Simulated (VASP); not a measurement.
# LaS (P4/nmm) in VASP: single point with r2SCAN

Aim: the single point of LaS with r2SCAN.

Everything below comes from runs of VASP 6.6.1. Logs are shortened: lines on timing, memory, paths and dates and some standing lists are left out, and cuts for length are marked.

## 1. The cell of the first run

It takes space group P4/nmm (No. 129, tetragonal). Conventional cell: a = 4.084 Å, b = 4.084 Å, c = 10.588 Å, α = 90.00°, β = 90.00°, γ = 90.00°. La (site symmetry 4mm) has 5 S at 2.91 to 2.94 Å and 4 La at 3.87 Å within 3.9 Å. S (site symmetry 4mm) has 5 La at 2.91 to 2.94 Å within 3.8 Å.

## 2. Single point, r2SCAN

File POSCAR:

```
LaS
1.0
    4.0841977547      0.0000000000      0.0000000000
    0.0000000000      4.0841977547      0.0000000000
    0.0000000000      0.0000000000     10.5884693371
La S
2 2
Direct
    0.0000000000      0.5000000000      0.6216568929
    0.5000000000      0.0000000000      0.3783431071
    0.5000000000      0.0000000000      0.6555443805
    0.0000000000      0.5000000000      0.3444556195
```

File INCAR.step1:

```
PREC = Accurate
ENCUT = 520
ISMEAR = 0
SIGMA = 0.1
LREAL = F
LASPH = T
NELM = 100
NBANDS = 25
GGA = PE
ALGO = Normal
EDIFF = 1E-4
LWAVE = T
LCHARG = F
```

File INCAR.step2:

```
PREC = Accurate
ENCUT = 520
EDIFF = 1E-7
ISMEAR = 0
SIGMA = 0.1
LREAL = F
LASPH = T
NELM = 100
ALGO = Normal
ISIF = 2
LWAVE = F
LCHARG = F
METAGGA = R2SCAN
LMIXTAU = T
NBANDS = 25
ISTART = 1
```

File KPOINTS:

```
Automatic mesh
0
Gamma
  6 6 3
```

Potentials or basis: VASP PAW PBE potentials, release 64 (La, S).

Run with:

```console
> cat potpaw_PBE.64/La/POTCAR potpaw_PBE.64/S/POTCAR > POTCAR
> cp INCAR.step1 INCAR
> mpirun -np 1 vasp_std > vasp.out
> cp INCAR.step2 INCAR
> mpirun -np 1 vasp_std > vasp.out
```

OUTCAR:

```text
PREC = Accurate
   ENCUT = 520
   EDIFF = 1E-7
   ISMEAR = 0
   LREAL = F
   LASPH = T
   NELM = 100
   ISIF = 2
   METAGGA = R2SCAN
   ISTART = 1

 ion  position               nearest neighbor table
   1  0.000  0.500  0.622-   3 2.91   3 2.91   3 2.91   3 2.91   4 2.94
   2  0.500  0.000  0.378-   4 2.91   4 2.91   4 2.91   4 2.91   3 2.94
   3  0.500  0.000  0.656-   1 2.91   1 2.91   1 2.91   1 2.91   2 2.94
   4  0.000  0.500  0.344-   2 2.91   2 2.91   2 2.91   2 2.91   1 2.94

  LATTYP: Found a simple tetragonal cell.
 ALAT       =     4.0841977547
 C/A-ratio  =     2.5925457025

  Lattice vectors:

 A1 = (   4.0841977547,   0.0000000000,   0.0000000000)
 A2 = (   0.0000000000,   4.0841977547,   0.0000000000)
 A3 = (   0.0000000000,   0.0000000000,  10.5884693371)

Analysis of symmetry for initial positions (statically):
=====================================================================
 Subroutine PRICEL returns:
 Original cell was already a primitive cell.

 Routine SETGRP: Setting up the symmetry group for a
 simple tetragonal supercell.

 Subroutine GETGRP returns: Found 16 space group operations
 (whereof  8 operations were pure point group operations)
 out of a pool of 16 trial point group operations.

The static configuration has the point symmetry D_2d.
 The point group associated with its full space group is D_4h.

Analysis of symmetry for dynamics (positions and initial velocities):
=====================================================================
 Subroutine PRICEL returns:
 Original cell was already a primitive cell.

 Routine SETGRP: Setting up the symmetry group for a
 simple tetragonal supercell.

 Subroutine GETGRP returns: Found 16 space group operations
 (whereof  8 operations were pure point group operations)
 out of a pool of 16 trial point group operations.

The dynamic configuration has the point symmetry D_2d.
 The point group associated with its full space group is D_4h.

 Subroutine INISYM returns: Found 16 space group operations
 (whereof  8 operations are pure point group operations),
 and found     1 'primitive' translations

----------------------------------------------------------------------------------------

                                     Primitive cell

  volume of cell :     176.6228
[... 84 lines left out ...]
   LSORBIT =      F    spin-orbit coupling
   LASPH  =      T    aspherical Exc in radial PAW
   ENCUT  =  520.0 eV  38.22 Ry    6.18 a.u.   7.59  7.59 19.69*2*pi/ulx,y,z
   NELM   =    100;   NELMIN=  2; NELMDL=  0     # of ELM steps
   EDIFF  = 0.1E-06   stopping-criterion for ELM
   LREAL  =      F    real-space projection
   EDIFFG = 0.1E-05   stopping-criterion for IOM
   NSW    =      0    number of steps for IOM
   IBRION =     -1    ionic relax: 0-MD 1-quasi-New 2-CG
   NFREE  =      0    steps in history (QN), initial steepest desc. (CG)
   ISIF   =      2    stress and relaxation
   ISYM   =      2    0-nonsym 1-usesym 2-fastsym
   POTIM  = 0.5000    time-step for ionic-motion
   TEBEG  =    0.0;   TEEND  =   0.0 temperature during run
   PSTRESS=    0.0 pullay stress
   NELECT =      34.0000    total number of electrons
   NUPDOWN=      -1.0000    fix difference up-down
   EMIN   =  10.00;   EMAX   =-10.00  energy-range for DOS
   EFERMI =   0.00;   METHOD = LEGACY
   ISMEAR =     0;   SIGMA  =   0.10  broadening in eV -4-tet -1-fermi 0-gaus
   EFERMI_NEDOS =   21; number of points for ismear=-14 and -15
   IALGO  =     38    algorithm
   IMIX   =      4    mixing-type and parameters
     AMIX     =   0.40;   BMIX     =  1.00
     AMIX_MAG =   1.60;   BMIX_MAG =  1.00
  volume/ion in A,a.u.               =      44.16       297.98
  Fermi-wavevector in a.u.,A,eV,Ry     =   0.945262  1.786286 12.157083  0.893520
  Thomas-Fermi vector in A             =   2.073147
   LORBIT       =      0    0 simple, 1 ext, 2 COOP (PROOUT), +10 PAW based schemes
   METAGGA = R2SCAN    functional components
   LHFCALC =     F    Hartree Fock is set to
   AEXX    =    0.0000 exact exchange contribution
   IVDW    =     0    specifies the selected vdW correction
   LEPSILON=     F    determine dielectric tensor
   LRPA    =     F    only Hartree local field effects (RPA)
 non-spin polarized calculation
 Gauss-broadening in eV      SIGMA  =   0.10
  energy-cutoff  :      520.00
  volume of cell :      176.62
 maximum number of plane-waves:      4787
   NGX = 15   NGY = 15   NGZ = 39

 number of electron      34.0000002 magnetization

 Free energy of the ion-electron system (eV)
  ---------------------------------------------------
  ext. energy  EPLUGINS =         0.00000000
  ---------------------------------------------------
  free energy    TOTEN  =       -83.94790771 eV

  energy without entropy =      -83.93921598  energy(sigma->0) =      -83.94356185

 E-fermi :   4.2595     XC(G=0):  -6.9357

 val. band max:        4.1894526900   @ k =   0.3333   0.3333   0.3333
 cond. band min:       4.3580808612   @ k =   0.3333   0.0000   0.3333
 fundamental gap:      0.1686281712
 Fermi energy:         4.2594794774

 k-point     1 :       0.0000    0.0000    0.0000
  band No.  band energies     occupation
      1     -30.3392      2.00000
      2     -30.2357      2.00000
      3     -14.0121      2.00000
      4     -13.6712      2.00000
      5     -13.6145      2.00000
      6     -13.6145      2.00000
[... 549 lines left out ...]
     24       6.0837      0.00000
     25       6.1000      0.00000

------------------------ aborting loop because EDIFF is reached ----------------------------------------

  FORCE on cell =-STRESS in cart. coord.  units (eV):
  Direction    XX          YY          ZZ          XY          YZ          ZX
  --------------------------------------------------------------------------------------
  -------------------------------------------------------------------------------------
  Total       -0.2007905     -0.2007905     -0.1370086      0.0000000      0.0000000      0.0000000
  in kB       -1.8214073     -1.8214073     -1.2428297      0.0000000      0.0000000      0.0000000
  external PRESSURE =      -1.6285481 kB  Pullay stress =       0.0000000 kB

 VOLUME and BASIS-vectors are now :
 -----------------------------------------------------------------------------
  energy-cutoff  :      520.00
  volume of cell :      176.62
      direct lattice vectors                 reciprocal lattice vectors
     4.084197755  0.000000000  0.000000000     0.244846126  0.000000000  0.000000000
     0.000000000  4.084197755  0.000000000     0.000000000  0.244846126  0.000000000
     0.000000000  0.000000000 10.588469337     0.000000000  0.000000000  0.094442357

 POSITION                                       TOTAL-FORCE (eV/Angst)
 -----------------------------------------------------------------------------------
      0.00000      2.04210      6.58239        -0.000000     -0.000000     -0.018239
      2.04210      0.00000      4.00607        -0.000000     -0.000000      0.018239
      2.04210      0.00000      6.94121         0.000000      0.000000     -0.007891
      0.00000      2.04210      3.64726        -0.000000     -0.000000      0.007891
 -----------------------------------------------------------------------------------
    total drift:                                0.000000      0.000000     -0.000000

  FREE ENERGIE OF THE ION-ELECTRON SYSTEM (eV)
  ---------------------------------------------------
  free  energy   TOTEN  =       -83.9479077138 eV

  energy  without entropy=      -83.9392159782  energy(sigma->0) =      -83.94356185
```

OUTCAR.step1:

```text
PREC = Accurate
   ENCUT = 520
   ISMEAR = 0
   LREAL = F
[... 784 lines left out ...]
      0.00000      2.04210      6.58239         0.000000      0.000000     -0.005023
      2.04210      0.00000      4.00607         0.000000      0.000000      0.005023
      2.04210      0.00000      6.94121        -0.000000      0.000000     -0.041130
      0.00000      2.04210      3.64726        -0.000000      0.000000      0.041130
 -----------------------------------------------------------------------------------
    total drift:                                0.000000      0.000000     -0.000000

  FREE ENERGIE OF THE ION-ELECTRON SYSTEM (eV)
  ---------------------------------------------------
  free  energy   TOTEN  =       -25.5731526301 eV

  energy  without entropy=      -25.5630245055  energy(sigma->0) =      -25.56808857
```

OSZICAR.step1:

```text
N       E                     dE             d eps       ncg     rms          rms(c)
DAV:   1     0.419305608793E+03    0.41931E+03   -0.12636E+04  1000   0.157E+03
DAV:   2     0.722084762028E+02   -0.34710E+03   -0.33501E+03  1496   0.290E+02
DAV:   3    -0.176476069025E+02   -0.89856E+02   -0.88164E+02  1473   0.181E+02
DAV:   4    -0.265317468490E+02   -0.88841E+01   -0.84677E+01  1878   0.516E+01
DAV:   5    -0.272340035180E+02   -0.70226E+00   -0.70033E+00  1688   0.159E+01    0.759E+00
DAV:   6    -0.260947905321E+02    0.11392E+01   -0.32618E+00  1792   0.945E+00    0.421E+00
DAV:   7    -0.257104782814E+02    0.38431E+00   -0.17919E+00  1552   0.649E+00    0.246E+00
DAV:   8    -0.256140674286E+02    0.96411E-01   -0.17511E-01  1872   0.384E+00    0.108E+00
DAV:   9    -0.255776406211E+02    0.36427E-01   -0.30110E-02  1640   0.102E+00    0.365E-01
DAV:  10    -0.255609300394E+02    0.16711E-01   -0.45774E-02  1663   0.100E+00    0.548E-01
DAV:  11    -0.255679763348E+02   -0.70463E-02   -0.35547E-02  1480   0.876E-01    0.187E-01
DAV:  12    -0.255711292595E+02   -0.31529E-02   -0.39394E-03  1752   0.563E-01    0.889E-02
DAV:  13    -0.255724363411E+02   -0.13071E-02   -0.65590E-04  1344   0.147E-01    0.641E-02
DAV:  14    -0.255731431268E+02   -0.70679E-03   -0.35602E-04  1160   0.156E-01    0.201E-02
DAV:  15    -0.255731526301E+02   -0.95034E-05   -0.58711E-05  1056   0.102E-01
   1 F= -.25573153E+02 E0= -.25568089E+02  d E =-.101281E-01
```

Wall time 11 min (1 thread of Intel Xeon Platinum 8259CL at 2.50GHz (Skylake/Cascade Lake), shared host); peak memory 0.33 GiB.

What came out:

| Item | Value |
| --- | --- |
| Free energy | -83.9479 eV |
| Pressure | -0.2 GPa |
| Largest force | 0.018 eV/Å |
| Band gap on the k mesh | zero (bands 17 and 18 overlap by 1.99 eV) |

Forces on the atoms (eV/Å):
```
La   0.000  0.000 -0.018
La   0.000  0.000  0.018
S    0.000  0.000 -0.008
S    0.000  0.000  0.008
```

Levels at points of the mesh, in eV from the Fermi level:
| k point | band 13 | band 14 | band 15 | band 16 | band 17 | band 18 | band 19 | band 20 | band 21 | band 22 |
| --- | --- | --- | --- | --- | --- | --- | --- | --- | --- | --- |
| (0.00, 0.00, 0.00) | -3.62 | -3.62 | -3.35 | -3.35 | -1.77 | -0.33 | 0.26 | 0.96 | 0.96 | 1.49 |
| (0.50, 0.00, 0.00) | -4.88 | -4.88 | -4.38 | -4.38 | 0.87 | 0.87 | 1.48 | 1.48 | 1.53 | 1.53 |
| (0.50, 0.50, 0.00) | -3.95 | -3.95 | -3.66 | -3.66 | -1.13 | -1.13 | 1.40 | 1.40 | 1.79 | 1.79 |

Caveat: the PAW data sets were made with another functional, which shifts forces and pressure a little; spin-orbit coupling is left out, which moves the levels of the heavy elements.

The gap in the log of VASP goes by the Fermi energy; the results here count the filled bands.